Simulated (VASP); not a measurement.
# TiGa3 (I4/mmm) in VASP: single point with PBEsol

Aim: the single point of TiGa3 with PBEsol.

All numbers are computed with VASP 6.6.1; they aren't measurements. Logs are shortened: lines on timing, memory, paths and dates and some standing lists are left out, and cuts for length are marked.

## Step 1: The cell of the first run

The structure is tetragonal, space group I4/mmm (No. 139). The conventional cell has a = 3.746 Å, b = 3.746 Å, c = 8.676 Å, α = 90.00°, β = 90.00°, γ = 90.00°. Within 3.5 Å of Ti (site symmetry 4/mmm) lie 12 Ga at 2.65 to 2.87 Å. Ga (site symmetry 4/mmm) has 4 Ti at 2.65 Å and 8 Ga at 2.87 Å within 3.5 Å. Ga (site symmetry -4m2) has 8 Ga at 2.65 to 2.87 Å and 4 Ti at 2.87 Å within 3.5 Å.

## Step 2: Single point, PBEsol

File INCAR:

```
ALGO = Normal
EDIFF = 1E-6
ENCUT = 500
GGA = PS
GGA_COMPAT = F
ISIF = 2
ISMEAR = 0
LASPH = T
LCHARG = T
LELF = T
LREAL = F
LVHAR = T
LWAVE = F
NBANDS = 116
NELM = 120
PREC = Accurate
SIGMA = 0.15
```

File KPOINTS:

```
k-points
0
Gamma
  12 12 3
```

File POSCAR:

```
TiGa3
1.0
   -3.7455577257      0.0000000000      0.0000000000
    0.0000000000     -3.7455577257      0.0000000000
    0.0000000000      0.0000000000     17.3528247878
Ti Ga
4 12
Direct
    0.5000000000      0.5000000000      0.2500000000
    0.0000000000      0.0000000000      0.0000000000
    0.5000000000      0.5000000000      0.7500000000
    0.0000000000      0.0000000000      0.5000000000
    0.0000000000      0.0000000000      0.2500000000
    0.5000000000      0.5000000000      1.0000000000
    0.0000000000      0.0000000000      0.7500000000
    0.5000000000      0.5000000000      0.5000000000
    0.5000000000      1.0000000000      0.3750000000
    0.0000000000      0.5000000000      0.1250000000
    0.5000000000      1.0000000000      0.8750000000
    1.0000000000      0.5000000000      0.6250000000
    1.0000000000      0.5000000000      0.3750000000
    0.5000000000      0.0000000000      0.1250000000
    1.0000000000      0.5000000000      0.8750000000
    0.5000000000      1.0000000000      0.6250000000
```

Potentials or basis: VASP PAW PBE potentials, release 64 (Ti_sv, Ga_d).

The run is started by

```console
$ cat potpaw_PBE.64/Ti_sv/POTCAR potpaw_PBE.64/Ga_d/POTCAR > POTCAR
$ mpirun -np 1 vasp_std > vasp.out
```

OUTCAR:

```text
EDIFF = 1E-6
   ENCUT = 500
   GGA = PS
   ISIF = 2
   ISMEAR = 0
   LASPH = T
   LREAL = F
   NELM = 120
   PREC = Accurate

 ion  position               nearest neighbor table
   1  0.500  0.500  0.250-   5 2.65   5 2.65   5 2.65   5 2.65  14 2.87   9 2.87   9 2.87  14 2.87
                            10 2.87  10 2.87  13 2.87  13 2.87
   2  0.000  0.000  0.000-   6 2.65   6 2.65   6 2.65   6 2.65  15 2.87  10 2.87  10 2.87  15 2.87
                            11 2.87  11 2.87  14 2.87  14 2.87
   3  0.500  0.500  0.750-   7 2.65   7 2.65   7 2.65   7 2.65  16 2.87  11 2.87  11 2.87  16 2.87
                            12 2.87  12 2.87  15 2.87  15 2.87
   4  0.000  0.000  0.500-   8 2.65   8 2.65   8 2.65   8 2.65  16 2.87   9 2.87  12 2.87  13 2.87
                            12 2.87   9 2.87  16 2.87  13 2.87
   5  0.000  0.000  0.250-   1 2.65   1 2.65   1 2.65   1 2.65  14 2.87   9 2.87  10 2.87  13 2.87
                            10 2.87   9 2.87  14 2.87  13 2.87
   6  0.500  0.500  0.000-   2 2.65   2 2.65   2 2.65   2 2.65  15 2.87  10 2.87  11 2.87  14 2.87
                            11 2.87  10 2.87  15 2.87  14 2.87
   7  0.000  0.000  0.750-   3 2.65   3 2.65   3 2.65   3 2.65  16 2.87  11 2.87  12 2.87  15 2.87
                            12 2.87  11 2.87  16 2.87  15 2.87
   8  0.500  0.500  0.500-   4 2.65   4 2.65   4 2.65   4 2.65  16 2.87   9 2.87   9 2.87  16 2.87
                            12 2.87  12 2.87  13 2.87  13 2.87
   9  0.500  0.000  0.375-  13 2.65  13 2.65  13 2.65  13 2.65   1 2.87   1 2.87   8 2.87   4 2.87
                             4 2.87   5 2.87   5 2.87   8 2.87
  10  0.000  0.500  0.125-  14 2.65  14 2.65  14 2.65  14 2.65   1 2.87   2 2.87   5 2.87   2 2.87
                             1 2.87   6 2.87   5 2.87   6 2.87
  11  0.500  0.000  0.875-  15 2.65  15 2.65  15 2.65  15 2.65   2 2.87   3 2.87   6 2.87   3 2.87
                             2 2.87   7 2.87   6 2.87   7 2.87
  12  0.000  0.500  0.625-  16 2.65  16 2.65  16 2.65  16 2.65   3 2.87   4 2.87   7 2.87   4 2.87
                             3 2.87   8 2.87   7 2.87   8 2.87
  13  0.000  0.500  0.375-   9 2.65   9 2.65   9 2.65   9 2.65   1 2.87   4 2.87   5 2.87   4 2.87
                             1 2.87   8 2.87   5 2.87   8 2.87
  14  0.500  0.000  0.125-  10 2.65  10 2.65  10 2.65  10 2.65   1 2.87   1 2.87   6 2.87   2 2.87
                             2 2.87   5 2.87   5 2.87   6 2.87
  15  0.000  0.500  0.875-  11 2.65  11 2.65  11 2.65  11 2.65   2 2.87   2 2.87   7 2.87   3 2.87
                             3 2.87   6 2.87   6 2.87   7 2.87
  16  0.500  0.000  0.625-  12 2.65  12 2.65  12 2.65  12 2.65   3 2.87   3 2.87   8 2.87   4 2.87
                             4 2.87   7 2.87   7 2.87   8 2.87

  LATTYP: Found a simple tetragonal cell.
 ALAT       =     3.7455577257
 C/A-ratio  =     4.6329081164

  Lattice vectors:

 A1 = (  -3.7455577257,   0.0000000000,   0.0000000000)
 A2 = (   0.0000000000,  -3.7455577257,   0.0000000000)
 A3 = (   0.0000000000,   0.0000000000,  17.3528247878)

Analysis of symmetry for initial positions (statically):
=====================================================================
 Subroutine PRICEL returns following result:

  LATTYP: Found a body centered tetragonal cell.
 ALAT       =     3.7455577257
 C/A-ratio  =     2.3164540582

  Lattice vectors:

 A1 = (  -1.8727788628,   1.8727788628,  -4.3382061969)
 A2 = (   1.8727788628,  -1.8727788628,  -4.3382061969)
 A3 = (  -1.8727788628,  -1.8727788629,   4.3382061969)

   4 primitive cells build up your supercell.

 Routine SETGRP: Setting up the symmetry group for a
 simple tetragonal supercell.

 Subroutine GETGRP returns: Found 16 space group operations
 (whereof 16 operations were pure point group operations)
 out of a pool of 16 trial point group operations.

The static configuration has the point symmetry D_4h.

Analysis of symmetry for dynamics (positions and initial velocities):
=====================================================================
 Subroutine PRICEL returns following result:

  LATTYP: Found a body centered tetragonal cell.
 ALAT       =     3.7455577257
 C/A-ratio  =     2.3164540582

  Lattice vectors:

 A1 = (  -1.8727788628,   1.8727788628,  -4.3382061969)
 A2 = (   1.8727788628,  -1.8727788628,  -4.3382061969)
 A3 = (  -1.8727788628,  -1.8727788629,   4.3382061969)

   4 primitive cells build up your supercell.

 Routine SETGRP: Setting up the symmetry group for a
 simple tetragonal supercell.
[... 39 lines left out ...]

 KPOINTS: k-points

Automatic generation of k-mesh.
 Grid dimensions read from file:
 generate k-points for:   12   12    3

 Generating k-lattice:

  Cartesian coordinates                     Fractional coordinates (reciprocal lattice)
    -0.022248578  0.000000000  0.000000000     0.083333333  0.000000000  0.000000000
     0.000000000 -0.022248578  0.000000000     0.000000000  0.083333333  0.000000000
     0.000000000  0.000000000  0.019209168     0.000000000  0.000000000  0.333333333

  Length of vectors
     0.022248578  0.022248578  0.019209168

  Shift w.r.t. Gamma in fractional coordinates (k-lattice)
     0.000000000  0.000000000  0.000000000

 Subroutine IBZKPT returns following result:
 ===========================================

 Found     56 irreducible k-points:

 Following reciprocal coordinates:
            Coordinates               Weight
  0.000000  0.000000  0.000000      1.000000
  0.083333  0.000000  0.000000      4.000000
  0.166667  0.000000  0.000000      4.000000
  0.250000  0.000000  0.000000      4.000000
  0.333333  0.000000  0.000000      4.000000
  0.416667  0.000000  0.000000      4.000000
[... 16 lines left out ...]
  0.333333  0.333333  0.000000      4.000000
  0.416667  0.333333  0.000000      8.000000
 [... further k-points ...]
   k-points           NKPTS =     56   k-points in BZ     NKDIM =     56   number of bands    NBANDS=    116
   number of dos      NEDOS =    301   number of ions     NIONS =     16
   total plane-waves  NPLWV = 100352
   dimension x,y,z NGX =    28 NGY =   28 NGZ =  128
   dimension x,y,z NGXF=    56 NGYF=   56 NGZF=  256
   ions per type =               4  12
   NGX,Y,Z   is equivalent  to a cutoff of  12.43, 12.43, 12.26 a.u.
   NGXF,Y,Z  is equivalent  to a cutoff of  24.86, 24.86, 24.53 a.u.
 SYSTEM =  unknown system
   PREC   = accura    normal or accurate (medium, high low for compatibility)
   ISTART =      0    job   : 0-new  1-cont  2-samecut
   ICHARG =      2    charge: 1-file 2-atom 10-const
   ISPIN  =      1    spin polarized calculation?
   LNONCOLLINEAR =      F non collinear calculations
   LSORBIT =      F    spin-orbit coupling
   LASPH  =      T    aspherical Exc in radial PAW
   ENCUT  =  500.0 eV  36.75 Ry    6.06 a.u.   6.83  6.83 31.64*2*pi/ulx,y,z
   NELM   =    120;   NELMIN=  2; NELMDL= -5     # of ELM steps
   EDIFF  = 0.1E-05   stopping-criterion for ELM
   LREAL  =      F    real-space projection
   EDIFFG = 0.1E-04   stopping-criterion for IOM
   NSW    =      0    number of steps for IOM
   IBRION =     -1    ionic relax: 0-MD 1-quasi-New 2-CG
   NFREE  =      0    steps in history (QN), initial steepest desc. (CG)
   ISIF   =      2    stress and relaxation
   ISYM   =      2    0-nonsym 1-usesym 2-fastsym
   POTIM  = 0.5000    time-step for ionic-motion
   TEBEG  =    0.0;   TEEND  =   0.0 temperature during run
   PSTRESS=    0.0 pullay stress
   NELECT =     204.0000    total number of electrons
   NUPDOWN=      -1.0000    fix difference up-down
   EMIN   =  10.00;   EMAX   =-10.00  energy-range for DOS
   EFERMI =   0.00;   METHOD = LEGACY
   ISMEAR =     0;   SIGMA  =   0.15  broadening in eV -4-tet -1-fermi 0-gaus
   EFERMI_NEDOS =   21; number of points for ismear=-14 and -15
   IALGO  =     38    algorithm
   IMIX   =      4    mixing-type and parameters
     AMIX     =   0.40;   BMIX     =  1.00
     AMIX_MAG =   1.60;   BMIX_MAG =  1.00
  volume/ion in A,a.u.               =      15.22       102.68
  Fermi-wavevector in a.u.,A,eV,Ry     =   1.543419  2.916639 32.411011  2.382142
  Thomas-Fermi vector in A             =   2.649084
   LORBIT       =      0    0 simple, 1 ext, 2 COOP (PROOUT), +10 PAW based schemes
   GGA     = PS    functional components
   LHFCALC =     F    Hartree Fock is set to
   AEXX    =    0.0000 exact exchange contribution
   IVDW    =     0    specifies the selected vdW correction
   LEPSILON=     F    determine dielectric tensor
   LRPA    =     F    only Hartree local field effects (RPA)
 non-spin polarized calculation
 Gauss-broadening in eV      SIGMA  =   0.15
  energy-cutoff  :      500.00
  volume of cell :      243.45
 maximum number of plane-waves:      6240
 NGX is ok and might be reduce to    28
   NGX = 13   NGY = 13   NGZ = 63

 number of electron     204.0000086 magnetization

 Free energy of the ion-electron system (eV)
  ---------------------------------------------------
  ext. energy  EPLUGINS =         0.00000000
  ---------------------------------------------------
  free energy    TOTEN  =       -80.54472697 eV

  energy without entropy =      -80.47952693  energy(sigma->0) =      -80.51212695

 E-fermi :   7.8556     XC(G=0): -12.2861

 val. band max:        7.8522931688   @ k =   0.2500   0.0833   0.3333
 cond. band min:       7.8558952809   @ k =   0.4167   0.0833   0.3333
 fundamental gap:      0.0036021121
 Fermi energy:         7.8555804054

 k-point     1 :       0.0000    0.0000    0.0000
  band No.  band energies     occupation
      1     -48.6124      2.00000
      2     -48.6123      2.00000
      3     -48.6123      2.00000
      4     -48.6123      2.00000
      5     -25.0311      2.00000
      6     -25.0311      2.00000
[... 2797 lines left out ...]
    113      10.0510      0.00000
    114      10.3543      0.00000

 [... further k-points ...]

 [bands above 114 left out]

------------------------ aborting loop because EDIFF is reached ----------------------------------------

  FORCE on cell =-STRESS in cart. coord.  units (eV):
  Direction    XX          YY          ZZ          XY          YZ          ZX
  --------------------------------------------------------------------------------------
  -------------------------------------------------------------------------------------
  Total        0.0459646      0.0459646     -0.1585565      0.0000000     -0.0000000      0.0000000
  in kB        0.3025035      0.3025035     -1.0434977      0.0000000     -0.0000000      0.0000000
  external PRESSURE =      -0.1461636 kB  Pullay stress =       0.0000000 kB

 VOLUME and BASIS-vectors are now :
 -----------------------------------------------------------------------------
  energy-cutoff  :      500.00
  volume of cell :      243.45
      direct lattice vectors                 reciprocal lattice vectors
    -3.745557726  0.000000000  0.000000000    -0.266982936  0.000000000  0.000000000
     0.000000000 -3.745557726  0.000000000     0.000000000 -0.266982936  0.000000000
     0.000000000  0.000000000 17.352824788     0.000000000  0.000000000  0.057627505

 POSITION                                       TOTAL-FORCE (eV/Angst)
 -----------------------------------------------------------------------------------
     -1.87278     -1.87278      4.33821        -0.000000     -0.000000     -0.000000
      0.00000      0.00000      0.00000        -0.000000     -0.000000     -0.000000
     -1.87278     -1.87278     13.01462        -0.000000     -0.000000      0.000000
      0.00000      0.00000      8.67641        -0.000000     -0.000000     -0.000000
      0.00000      0.00000      4.33821        -0.000000      0.000000      0.000000
     -1.87278     -1.87278      0.00000         0.000000      0.000000      0.000000
[... 8 lines left out ...]
      0.00000     -1.87278     15.18372        -0.000000     -0.000000     -0.000000
     -1.87278      0.00000     10.84552         0.000000      0.000000      0.000000
 -----------------------------------------------------------------------------------
    total drift:                               -0.000000     -0.000000      0.000000

  FREE ENERGIE OF THE ION-ELECTRON SYSTEM (eV)
  ---------------------------------------------------
  free  energy   TOTEN  =       -80.5447269675 eV

  energy  without entropy=      -80.4795269324  energy(sigma->0) =      -80.51212695
```

Run time: 26 min. Hardware: 1 thread of Intel Xeon 6975P-C (Granite Rapids), shared host; peak memory 1 GiB.

Results:

* Free energy: -80.5447 eV
* Pressure: 0.0 GPa
* Band gap on the k mesh: zero (bands 102 and 103 overlap by 2.36 eV)

Caveat: the PAW data sets were made with another functional, which shifts forces and pressure a little.
